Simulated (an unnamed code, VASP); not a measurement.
**Cross-check of ZrRu between VASP and the unnamed code**

Aim: how closely do two programs agree when they are given the same cell, functional and k mesh? The cell is taken from a series of runs on this material, whose earlier steps may have relaxed, scaled, displaced or heated it; both programs get it as it stands.

Program: the unnamed code. Level of theory: plane waves, with VASP 6.6.1 beside it; PBEsol. Results are calculated unless marked as measured.

### 1. Starting point

The structure is cubic, space group Pm-3m (No. 221). Conventional cell: a = 3.232 Å, b = 3.232 Å, c = 3.232 Å, α = 90.00°, β = 90.00°, γ = 90.00°. Nearest to Zr lie 8 Ru at 2.80 Å. Nearest to Ru lie 8 Zr at 2.80 Å. Farther neighbours are not listed.

### 2. The unnamed code: zone-centre phonons, PBEsol

The unnamed code runs on its PAW soft_1 files.

Second derivatives magnify differences that forces hide, and they need a tight electronic threshold.

input.yaml

```yaml
crystal:
  lattice:
    - [3.2319510486, 0.0, 0.0]
    - [0.0, 3.2319510486, 0.0]
    - [0.0, 0.0, 3.2319510486]
  atoms:
    - { symbol: Zr, position: [0.5, 0.5, 0.5] }
    - { symbol: Ru, position: [0.0, 0.0, 0.0] }
kpoints:
  mp_grid: { grid: [16, 16, 16] }
hamiltonian:
  xc: pbesol
  pseudopotentials: { kind: paw, paw: { folder: soft_1 }, xc_functional: pbe }
scf:
  occupations: { method: methfessel_paxton, width: 0.2 }
output:
  eigenvalues: true
phonons:
  method: dfpt
```

On the command line:

```bash
$ dft run input.yaml --threads 4 --pin off --max-ram 10240MiB --backend cpu --events-out ev --progress --plain --runs-dir out
```

Numbers of over 12 decimals in the logs are rounded to 6 here.

The log of the run:

```text
Engine: dft, aarch64-unknown-linux-gnu
Pseudopotentials: kind: paw
Pseudopotential: Zr, paw, valence charge 12, recommended cutoff 420 eV (normal), soft_1/Zr.paw
Pseudopotential: Ru, paw, valence charge 16, recommended cutoff 420 eV (normal), soft_1/Ru.paw
Functional definition: PBEsol
  exchange = pbesol_x
  correlation = pbesol_c
Crystal: 2 atoms, lattice volume = 33.759 Å³
Basis set: ecut = 420 eV, 691 PW (Γ), exchange–correlation on 48×48×48 points (8 copies of the dense FFT grid, shifted against one another)
Bands: 18, of which v1, the nominal top of the filled ones, is band 14 counted from 1 (13 counted from 0)
Symmetry: 48 space group operations
k-points: 405 of 4096 (irreducible under 8 space group operations, time reversal used)
Non-local potential: Zr, projectors of the file, l = 0: 3, l = 1: 2, l = 2: 2, l = 3: 1
Non-local potential: Ru, projectors of the file, l = 0: 3, l = 1: 2, l = 2: 2, l = 3: 1
PAW form: soft (Blöchl's): semilocal exchange-correlation on the pseudo side does not see the compensation charge
PAW frozen core: Zr, regenerated for the run's functional, and the local potential with it (the file was generated under x = pbe(κ = 0.804, μ = 0.219515), c = pbe(β = 0.066725))
PAW frozen core: Ru, regenerated for the run's functional, and the local potential with it (the file was generated under x = pbe(κ = 0.804, μ = 0.219515), c = pbe(β = 0.066725))
PAW one-centre angular grid: Zr, 590 points (default); XC on 64 Gauss nodes
PAW one-centre angular grid: Ru, 590 points (default); XC on 64 Gauss nodes
Initial density: superposition of atomic densities (chi_scale 0.1, normalization cell, long waves kept (reshape's long-wave potential 0.00 eV rms))
Initial wavefunctions: pseudopotential atomic-orbital guess
Functional: x = pbesol(κ = 0.804, μ = 0.123457), c = pbesol(β = 0.046)
SCF iter   1: F=—  HF=-9951.611529 eV  |F-HF|=—  |Δ(HF+E_count)|=         —  Δρ=2.67e-1  dr2=4.21e1  ethr=3.10e-3  ⟨swp⟩=4.6  Hψ=29236  notcnv=0
preconditioner: auto → none  [metal: Δε(μ)=0.009 eV  Ē_g=4.788 eV  σ=0.200 eV  W_gap=0.04  n_scr=6 (ndim 8)  ℏωp=22.1 eV  f_vac=0.000  D(μ)=1.25/eV (n_scr^D=6)  sad-step TF]
SCF iter   2: F=—  HF=-9948.924234 eV  |F-HF|=—  |Δ(HF+E_count)|=    2.69e0  S|Δr|=    0.00e0  Δρ=1.84e-1  dr2=2.12e1  ethr=3.10e-3  ⟨swp⟩=2.2  Hψ=16248  notcnv=0
SCF iter   3: F=—  HF=-9946.503589 eV  |F-HF|=—  |Δ(HF+E_count)|=    2.42e0  S|Δr|=    0.00e0  Δρ=2.46e-2  dr2=2.17e-1  ethr=3.10e-3  ⟨swp⟩=3.2  Hψ=16900  notcnv=0
SCF iter   4: F=—  HF=-9946.480487 eV  |F-HF|=—  |Δ(HF+E_count)|=   2.31e-2  S|Δr|=    0.00e0  Δρ=4.92e-3  dr2=8.35e-3  ethr=7.76e-4  ⟨swp⟩=1.1  Hψ=10253  notcnv=0
SCF iter   5: F=—  HF=-9946.479284 eV  |F-HF|=—  |Δ(HF+E_count)|=   1.20e-3  S|Δr|=    0.00e0  Δρ=9.79e-4  dr2=1.93e-4  ethr=2.98e-5  ⟨swp⟩=2.1  Hψ=10974  notcnv=0
SCF iter   6: F=—  HF=-9946.479218 eV  |F-HF|=—  |Δ(HF+E_count)|=   6.56e-5  S|Δr|=    0.00e0  Δρ=1.54e-4  dr2=6.22e-6  ethr=6.88e-7  ⟨swp⟩=2.0  Hψ=12500  notcnv=0
SCF iter   7: F=—  HF=-9946.479218 eV  |F-HF|=—  |Δ(HF+E_count)|=   1.50e-7  S|Δr|=    0.00e0  Δρ=4.65e-5  dr2=4.62e-7  ethr=2.22e-8  ⟨swp⟩=2.8  Hψ=13184  notcnv=0
SCF iter   8: F=—  HF=-9946.479217 eV  |F-HF|=—  |Δ(HF+E_count)|=   1.20e-6  S|Δr|=    0.00e0  Δρ=9.13e-6  dr2=2.17e-8  ethr=1.65e-9  ⟨swp⟩=2.2  Hψ=12282  notcnv=0
SCF iter   9: F=—  HF=-9946.479217 eV  |F-HF|=—  |Δ(HF+E_count)|=   3.68e-9  S|Δr|=    0.00e0  Δρ=1.15e-6  dr2=4.44e-10  ethr=7.75e-11  ⟨swp⟩=2.8  Hψ=12265  notcnv=0
SCF iter  10: F=-9946.479217 eV  HF=-9946.479217 eV  |F-HF|=0.00e0  |Δ(HF+E_count)|=  6.00e-11  S|Δr|=    0.00e0  Δρ=1.03e-7  dr2=2.20e-12  ethr=1.00e-12  ⟨swp⟩=3.5  Hψ=34488  notcnv=0
SCF 1 converged in 10 iterations: F = -9946.479217 eV  dr2 = 2.20e-12
  greatest PAW one-centre occupation: 1.000 electrons in one spin orbital (limit 2), on the Ru atom at site 1 (counted from 0), in its partial waves of l = 0
DFPT response loops at Γ: preconditioner auto → Kerker (q_TF=auto, 2.645 Å⁻¹) (partly filled bands, converged f_vac=0.000); β = 1.00, the filter's whole step (`scf.mixing.beta` (0.50) is not read by the response loops under this deck's `scf.mixing.preconditioner`; to damp them name `kerker` or `kerker_dos`, under which they read `scf.mixing.beta`, and type it under 1.00, their step now; both keys bind the ground state too); Broyden in place of MSR1
SCF converged after 10 iterations
Stability not checked: this state was not tested for a lower state beside it, because cold or Methfessel-Paxton smearing, or corrected tetrahedra, fill the levels in a way that the test cannot read (fill_not_monotonic; see scf.lower_state_search)
Free energy (F): -9946.479217 eV
Harris-Foulkes:  -9946.479217 eV  (|F-HF|=0.00e0)
Internal energy: -9946.480556 eV  (E = F + TS)
E sigma→0 (E₀):  -9946.479552 eV
Entropy (-TS):   0.001339 eV (0.669 meV/atom)
Fermi energy:    19.102160 eV
--- Per-component energies (eV) ---
  E_band       = -157.510194
  E_kinetic    = 778.352077
  E_local      = -2011.702596  (includes V_loc(G=0)·N_el)
  E_nonlocal   = 492.976298
  E_hartree    = 682.340236
  E_xc         = -323.759454
  E_vxc        = -398.221847  (∫ρ·V_xc dr)
  E_paw        = -6350.839753  (= ΣΔE_a)
  E_vpaw       = -383.595266  (= ΣTr[D̂ρ^β])
  E_aug_tail   = 0.000601  (compensation charges beyond the density's cutoff)
  E_ewald      = -3214.266984
  E_core_change = 0.419018  (= ΣΔE_core)
  E_smearing   = 0.001339  (= −TS)
  E_closure    = 0.000000  (closes the sum)
  Σ components = -9946.479217   (vs F -9946.479217, Δ=0.00e0)
--- Band table (eV; the first three rows and the last of 405) ---
  k-point 0: bands = [... 10 lower, 14.1283, 17.4365, 17.4365, 17.4365, 20.9098, 20.9098, 24.0830, 24.0830]
  k-point 1: bands = [... 10 lower, 14.1962, 17.4283, 17.4283, 17.4595, 20.8138, 20.9450, 23.7777, 23.7777]
  k-point 2: bands = [... 10 lower, 14.3914, 17.4070, 17.4070, 17.5264, 20.5397, 21.0415, 23.1077, 23.1077]
  k-point 404: bands = [... 10 lower, 16.3735, 17.1194, 17.1194, 17.1194, 19.1972, 19.1972, 24.4724, 24.4724]
--- Phonons (Γ-DFPT): 2 representative perturbations + reference, on 405 of 4096 k-points (Σ response iterations 6) ---
  k mesh reduced under 8 symmetry operations, with k and −k counted as one. Each operation leaves every solved perturbation unchanged. A smaller set is not used because it would not reduce the number of displacements times k-points to solve
  ASR residual: 1.179e-4 → 0.000e0 eV/Å²; symmetrization residual: 3.213e-5 eV/Å²
  ASR residual per site (eV/Å²): 1.82e-5 1.18e-4
  Γ frequencies (cm⁻¹): 0.00 0.00 0.00 191.00 191.00 191.00
  non-analytic LO–TO correction: not included (Born effective charges unavailable; polar crystals: no LO–TO splitting at Γ)
```

Run time: 20 s. Hardware: 4 threads of Arm Neoverse V1, shared host; peak memory 1 GiB.

(Continued in part 2 of 2.)

[Lines on the potential files, build, host, timing and source positions are cut from VASP's logs without a mark.]

[Logs are printed without paths, hosts, clocks, repeated set-up lines and the standing remarks that a program may print on its own settings, such as how far it seeks lower states.]

[Hosts, paths, dates, database ids (printed as entryN), source tags and the programs' standing remarks are cut or masked in the printed files.]

[VASP runs that did not converge can be left out without a line of their own.]
